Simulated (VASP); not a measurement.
# Ni2SbTe (P-6m2) in VASP: reference runs

Reference runs on Ni2SbTe: the cell as given and a disturbed copy.

Everything below comes from runs of VASP 6.6.1. Logs are shortened: lines on timing, memory, paths and dates and some standing lists are left out, and cuts for length are marked.

### Step 1. The crystal as given

It takes space group P-6m2 (No. 187, hexagonal). The conventional cell has a = 3.966 Å, b = 3.966 Å, c = 5.203 Å, α = 90.00°, β = 90.00°, γ = 120.00°. Te (site symmetry -6m2) is surrounded by 6 Ni at 2.64 Å. Sb (site symmetry -6m2) is surrounded by 6 Ni at 2.63 Å. Ni (site symmetry 3m) has 2 Ni at 2.57 to 2.63 Å and 3 Sb at 2.63 Å and 3 Te at 2.64 Å as nearest neighbours.

The cell comes from a database or a generator and needn't be the stable form of this composition.

### Step 2. Single point, PBE, collinear spin, ferromagnetic start

The input, INCAR:

```
SYSTEM = Ni2SbTe
  ALGO = Normal
  EDIFF = 1E-7
  ENCUT = 520
  GGA = PE
  ISIF = 2
  ISMEAR = -1
  ISPIN = 2
  LASPH = .True.
  LCHARG = .False.
  LMAXMIX = 4
  LORBIT = 11
  LREAL = .False.
  LWAVE = .False.
  MAGMOM = 0 0 1 1
  NBANDS = 28
  NELM = 120
  PREC = Accurate
  SIGMA = 0.05
```

The input, KPOINTS:

```
k-points
0
Gamma
  8 8 5
  0 0 0
```

The input, POSCAR:

```
Ni2SbTe
1.0
    3.9656228857      0.0000000000      0.0000000000
   -1.9828114428      3.4343301608      0.0000000000
    0.0000000000      0.0000000000      5.2034824400
Te Sb Ni
1 1 2
Direct
    0.3333333333      0.6666666667      0.0000000000
    0.6666666667      0.3333333333      0.5000000000
    0.0000000000      0.0000000000      0.2531824000
    0.0000000000      0.0000000000      0.7468176000
```

Potentials or basis: VASP PAW PBE potentials, release 64 (Te, Sb, Ni).

Command:

```bash
$ cat potpaw_PBE.64/Te/POTCAR potpaw_PBE.64/Sb/POTCAR potpaw_PBE.64/Ni/POTCAR > POTCAR
$ mpirun -np 1 vasp_std > vasp.out
```

OUTCAR:

```text
SYSTEM = Ni2SbTe
   EDIFF = 1E-7
   ENCUT = 520
   GGA = PE
   ISIF = 2
   ISMEAR = -1
   ISPIN = 2
   LASPH = .True.
   LORBIT = 11
   LREAL = .False.
   NELM = 120
   PREC = Accurate

 ion  position               nearest neighbor table
   1  0.333  0.667  0.000-   3 2.64   4 2.64   3 2.64   4 2.64   3 2.64   4 2.64   2 3.47   2 3.47
                             2 3.47   2 3.47   2 3.47   2 3.47
   2  0.667  0.333  0.500-   3 2.63   4 2.63   3 2.63   4 2.63   3 2.63   4 2.63   1 3.47   1 3.47
                             1 3.47   1 3.47   1 3.47   1 3.47
   3  0.000  0.000  0.253-   4 2.57   2 2.63   2 2.63   2 2.63   4 2.63   1 2.64   1 2.64   1 2.64

   4  0.000  0.000  0.747-   3 2.57   2 2.63   2 2.63   2 2.63   3 2.63   1 2.64   1 2.64   1 2.64

  LATTYP: Found a hexagonal cell.
 ALAT       =     3.9656228857
 C/A-ratio  =     1.3121475718

  Lattice vectors:

 A1 = (   3.9656228857,   0.0000000000,   0.0000000000)
 A2 = (  -1.9828114428,   3.4343301608,   0.0000000000)
 A3 = (   0.0000000000,   0.0000000000,   5.2034824400)

Analysis of symmetry for initial positions (statically):
=====================================================================
 Subroutine PRICEL returns:
 Original cell was already a primitive cell.

 Routine SETGRP: Setting up the symmetry group for a
 hexagonal supercell.

 Subroutine GETGRP returns: Found 12 space group operations
 (whereof 12 operations were pure point group operations)
 out of a pool of 24 trial point group operations.

The static configuration has the point symmetry D_3h.

Analysis of symmetry for dynamics (positions and initial velocities):
=====================================================================
 Subroutine PRICEL returns:
 Original cell was already a primitive cell.

 Routine SETGRP: Setting up the symmetry group for a
 hexagonal supercell.

 Subroutine GETGRP returns: Found 12 space group operations
 (whereof 12 operations were pure point group operations)
 out of a pool of 24 trial point group operations.

The dynamic configuration has the point symmetry D_3h.

Analysis of structural, dynamic, and magnetic symmetry:
=====================================================================
 Subroutine PRICEL returns:
 Original cell was already a primitive cell.

 Routine SETGRP: Setting up the symmetry group for a
 hexagonal supercell.

 Subroutine GETGRP returns: Found 12 space group operations
 (whereof 12 operations were pure point group operations)
 out of a pool of 24 trial point group operations.

The overall configuration has the point symmetry D_3h.

 Subroutine INISYM returns: Found 12 space group operations
 (whereof 12 operations are pure point group operations),
 and found     1 'primitive' translations

[... 134 lines left out ...]
   NGX = 15   NGY = 15   NGZ = 19

 number of electron      31.0000014 magnetization      -0.0001214

 number of electron      31.0000014 magnetization       0.0003569

 Free energy of the ion-electron system (eV)
  ---------------------------------------------------
  ext. energy  EPLUGINS =         0.00000000
  ---------------------------------------------------
  free energy    TOTEN  =       -19.14228532 eV

  energy without entropy =      -19.12074709  energy(sigma->0) =      -19.13151620

 E-fermi :   9.8107     XC(G=0): -11.3848

 val. band max:        9.7988011958   @ k =   0.2500   0.0000   0.4000
 cond. band min:       9.8247562283   @ k =   0.3750   0.1250   0.2000
 fundamental gap:      0.0259550325
 Fermi energy:         9.8107059903

 spin component 1

 k-point     1 :       0.0000    0.0000    0.0000
  band No.  band energies     occupation
      1      -4.0095      1.00000
      2       0.3248      1.00000
      3       3.2392      1.00000
      4       5.6793      1.00000
      5       5.6793      1.00000
      6       6.8033      1.00000
[... 709 lines left out ...]
     26      20.1792      0.00000
     27      21.0129      0.00000

 [... further k-points ...]

 spin component 2

 k-point     1 :       0.0000    0.0000    0.0000
  band No.  band energies     occupation
      1      -4.0095      1.00000
      2       0.3249      1.00000
      3       3.2393      1.00000
      4       5.6794      1.00000
      5       5.6794      1.00000
      6       6.8034      1.00000
[... 709 lines left out ...]
     26      20.1793      0.00000
     27      21.0130      0.00000

 [... further k-points ...]

 [bands above 27 left out]

------------------------ aborting loop because EDIFF is reached ----------------------------------------

  FORCE on cell =-STRESS in cart. coord.  units (eV):
  Direction    XX          YY          ZZ          XY          YZ          ZX
  --------------------------------------------------------------------------------------
  -------------------------------------------------------------------------------------
  Total        1.3071633      1.3071633      0.9462098      0.0000000     -0.0000000      0.0000000
  in kB       29.5524089     29.5524089     21.3919538      0.0000000     -0.0000000      0.0000000
  external PRESSURE =      26.8322572 kB  Pullay stress =       0.0000000 kB

 VOLUME and BASIS-vectors are now :
 -----------------------------------------------------------------------------
  energy-cutoff  :      520.00
  volume of cell :       70.87
      direct lattice vectors                 reciprocal lattice vectors
     3.965622886  0.000000000  0.000000000     0.252167195  0.145588798  0.000000000
    -1.982811443  3.434330161  0.000000000     0.000000000  0.291177596  0.000000000
     0.000000000  0.000000000  5.203482440     0.000000000  0.000000000  0.192178990

 POSITION                                       TOTAL-FORCE (eV/Angst)
 -----------------------------------------------------------------------------------
     -0.00000      2.28955      0.00000         0.000000      0.000000      0.000000
      1.98281      1.14478      2.60174         0.000000     -0.000000      0.000000
      0.00000      0.00000      1.31743         0.000000      0.000000     -0.013600
      0.00000      0.00000      3.88605        -0.000000     -0.000000      0.013600
 -----------------------------------------------------------------------------------
    total drift:                                0.000000     -0.000000      0.000000

  FREE ENERGIE OF THE ION-ELECTRON SYSTEM (eV)
  ---------------------------------------------------
  free  energy   TOTEN  =       -19.1422853169 eV

  energy  without entropy=      -19.1207470901  energy(sigma->0) =      -19.13151620

 total charge

# of ion       s       p       d       tot
------------------------------------------
    1        1.371   1.896   0.099   3.366
    2        1.157   1.191   0.071   2.419
    3        0.425   0.446   8.471   9.341
    4        0.425   0.446   8.471   9.341
--------------------------------------------------
tot          3.379   3.978  17.111  24.467

 magnetization (x)

# of ion       s       p       d       tot
------------------------------------------
    1        0.000   0.000  -0.000   0.000
    2        0.000  -0.000  -0.000   0.000
    3        0.000   0.000   0.000   0.000
    4        0.000   0.000   0.000   0.000
--------------------------------------------------
tot          0.000   0.000   0.000   0.000
```

OSZICAR:

```text
N       E                     dE             d eps       ncg     rms          rms(c)
DAV:   1     0.185272496842E+03    0.18527E+03   -0.12429E+04  3360   0.114E+03
DAV:   2    -0.738122025768E+01   -0.19265E+03   -0.17889E+03  3408   0.259E+02
DAV:   3    -0.198413577969E+02   -0.12460E+02   -0.12001E+02  4068   0.758E+01
DAV:   4    -0.201253481137E+02   -0.28399E+00   -0.28334E+00  3928   0.105E+01
DAV:   5    -0.201340451379E+02   -0.86970E-02   -0.86965E-02  4300   0.194E+00    0.153E+01
DAV:   6    -0.225466594886E+02   -0.24126E+01   -0.15177E+01  3852   0.676E+01    0.175E+01
DAV:   7    -0.191520831159E+02    0.33946E+01   -0.69356E+00  4136   0.514E+01    0.431E+00
DAV:   8    -0.191736584352E+02   -0.21575E-01   -0.52958E-01  4308   0.510E+00    0.248E+00
DAV:   9    -0.191416086830E+02    0.32050E-01   -0.85107E-02  4208   0.440E+00    0.112E+00
DAV:  10    -0.191420065511E+02   -0.39787E-03   -0.33977E-03  3776   0.419E-01    0.834E-01
DAV:  11    -0.191424842747E+02   -0.47772E-03   -0.10515E-03  4444   0.381E-01    0.354E-01
DAV:  12    -0.191422823521E+02    0.20192E-03   -0.74084E-04  4760   0.460E-01    0.728E-02
DAV:  13    -0.191422852721E+02   -0.29200E-05   -0.11939E-04  3908   0.772E-02    0.500E-02
DAV:  14    -0.191422840200E+02    0.12520E-05   -0.41786E-06  4968   0.212E-02    0.234E-02
DAV:  15    -0.191422851382E+02   -0.11181E-05   -0.34582E-06  4292   0.183E-02    0.153E-02
DAV:  16    -0.191422853507E+02   -0.21253E-06   -0.60836E-07  3808   0.729E-03    0.982E-03
DAV:  17    -0.191422853169E+02    0.33754E-07   -0.28055E-08  2104   0.133E-03
   1 F= -.19142285E+02 E0= -.19131516E+02  d E =-.215382E-01  mag=     0.0001
```

stdout:

```text
POSCAR found type information on POSCAR TeSbNi
 POSCAR found :  3 types and       4 ions
 scaLAPACK will be used
 LDA part: xc-table for (Slater+PW92), standard interpolation
 POSCAR, INCAR and KPOINTS ok, starting setup
 FFT: planning ... GRIDC
 FFT: planning ... GRID_SOFT
 FFT: planning ... GRID
 WAVECAR not read
 entering main loop
```

It took 2.4 min on 1 thread of Intel Xeon Platinum 8259CL at 2.50GHz (Skylake/Cascade Lake), shared host; peak memory 0.27 GiB.

What came out:

```
Free energy                                           : -19.1423 eV
Pressure                                              : 2.7 GPa
Largest force                                         : 0.014 eV/Å
Band gap on the k mesh                                : none (metal or under the smearing width)
Net moment                                            : 0.00 μB per cell
Valence electrons inside the program's atomic spheres : Te 3.37; Sb 2.42; Ni 9.34
```

Forces on the atoms (eV/Å):
```
Te   0.000  0.000  0.000
Sb   0.000  0.000  0.000
Ni   0.000  0.000 -0.014
Ni   0.000  0.000  0.014
```

Stress tensor (GPa, compression positive):
```
2.96 0.00 0.00
0.00 2.96 0.00
0.00 0.00 2.14
```

Levels at points of the mesh, in eV from the Fermi level:
Spin up:
| k point | band 12 | band 13 | band 14 | band 15 | band 16 | band 17 | band 18 | band 19 |
| --- | --- | --- | --- | --- | --- | --- | --- | --- |
| (0.00, 0.00, 0.00) | -1.24 | -0.32 | -0.32 | -0.10 | 2.00 | 2.00 | 2.46 | 2.71 |
| (0.50, 0.00, 0.00) | -1.74 | -1.52 | -1.30 | -1.23 | -0.66 | 0.84 | 3.06 | 3.15 |
Spin down:
```tsv
k point	band 11	band 12	band 13	band 14	band 15	band 16	band 17	band 18	band 19	band 20
(0.00, 0.00, 0.00)	-1.24	-1.24	-0.32	-0.32	-0.10	2.00	2.00	2.46	2.71	4.61
(0.50, 0.00, 0.00)	-1.95	-1.74	-1.52	-1.30	-1.23	-0.66	0.84	3.06	3.15	4.79
```

The run has no spin-orbit coupling, so splittings on Sb, Te are missing.

### Step 3. Single point, PBE, collinear spin, ferromagnetic start (atoms moved at random, drawn with an rms of 0.05 Å)

The input, INCAR:

```
SYSTEM = Ni2SbTe
ALGO = Normal ; EDIFF = 1E-7
ENCUT = 520 ; GGA = PE
ISIF = 2 ; ISMEAR = -1
ISPIN = 2 ; LASPH = .TRUE.
LCHARG = .FALSE. ; LMAXMIX = 4
LORBIT = 11 ; LREAL = .FALSE.
LWAVE = .FALSE. ; MAGMOM = 0 0 1 1
NBANDS = 28 ; NELM = 120
PREC = Accurate ; SIGMA = 0.05
```

The input, KPOINTS:

```
k-points
0
G
  8 8 5
  0 0 0
```

The input, POSCAR:

```
Ni2SbTe
1.0
    3.9656228857      0.0000000000      0.0000000000
   -1.9828114428      3.4343301608      0.0000000000
    0.0000000000      0.0000000000      5.2034824400
Te Sb Ni
1 1 2
Direct
    0.3404190000      0.6698810000      0.0065220000
    0.6667550000      0.3360040000      0.4911060000
    0.0023020000      0.0100410000      0.2495380000
   -0.0058370000     -0.0065580000      0.7447390000
```

Potentials or basis: VASP PAW PBE potentials, release 64 (Te, Sb, Ni).

Command:

```bash
$ cat potpaw_PBE.64/Te/POTCAR potpaw_PBE.64/Sb/POTCAR potpaw_PBE.64/Ni/POTCAR > POTCAR
$ mpirun -np 1 vasp_std > vasp.out
```

Run time: 13 min. Hardware: 1 thread of Intel Xeon Platinum 8259CL at 2.50GHz (Skylake/Cascade Lake), shared host; peak memory 0.58 GiB.

Results (log left out):

```
Free energy                                           : -19.1223 eV
Pressure                                              : 2.8 GPa
Largest force                                         : 0.408 eV/Å
Band gap on the k mesh                                : none (metal or under the smearing width)
Net moment                                            : 0.00 μB per cell
Valence electrons inside the program's atomic spheres : Te 3.37; Sb 2.42; Ni 9.38, 9.31
```

Forces in eV/Å, atoms in the order of the input:
```
Te  -0.184 -0.005 -0.365
Sb  -0.005 -0.008  0.362
Ni   0.104 -0.081  0.035
Ni   0.085  0.094 -0.033
```

Stress tensor (GPa, compression positive):
```
3.09 0.20 0.05
0.20 3.19 0.08
0.05 0.08 2.24
```

Levels at points of the mesh, in eV from the Fermi level:
Spin up:
| k point | band 12 | band 13 | band 14 | band 15 | band 16 | band 17 | band 18 | band 19 | band 20 | band 21 |
| --- | --- | --- | --- | --- | --- | --- | --- | --- | --- | --- |
| (0.00, 0.00, 0.00) | -1.25 | -0.38 | -0.27 | -0.09 | 1.93 | 2.03 | 2.34 | 2.83 | 4.60 | 5.75 |
| (0.50, 0.00, 0.00) | -1.71 | -1.52 | -1.31 | -1.23 | -0.67 | 0.87 | 3.03 | 3.17 | 4.79 | 4.94 |
| (0.00, 0.50, 0.00) | -1.71 | -1.50 | -1.31 | -1.23 | -0.66 | 0.83 | 3.01 | 3.20 | 4.79 | 4.93 |
| (0.50, 0.50, 0.00) | -1.71 | -1.49 | -1.30 | -1.24 | -0.66 | 0.81 | 3.04 | 3.16 | 4.78 | 4.94 |
Spin down:
| k point | band 13 | band 14 | band 15 | band 16 | band 17 | band 18 | band 19 | band 20 |
| --- | --- | --- | --- | --- | --- | --- | --- | --- |
| (0.00, 0.00, 0.00) | -0.38 | -0.27 | -0.09 | 1.93 | 2.03 | 2.34 | 2.83 | 4.60 |
| (0.50, 0.00, 0.00) | -1.52 | -1.31 | -1.23 | -0.66 | 0.87 | 3.03 | 3.17 | 4.79 |
| (0.00, 0.50, 0.00) | -1.50 | -1.31 | -1.23 | -0.66 | 0.83 | 3.01 | 3.20 | 4.79 |
| (0.50, 0.50, 0.00) | -1.49 | -1.30 | -1.24 | -0.66 | 0.81 | 3.04 | 3.16 | 4.78 |
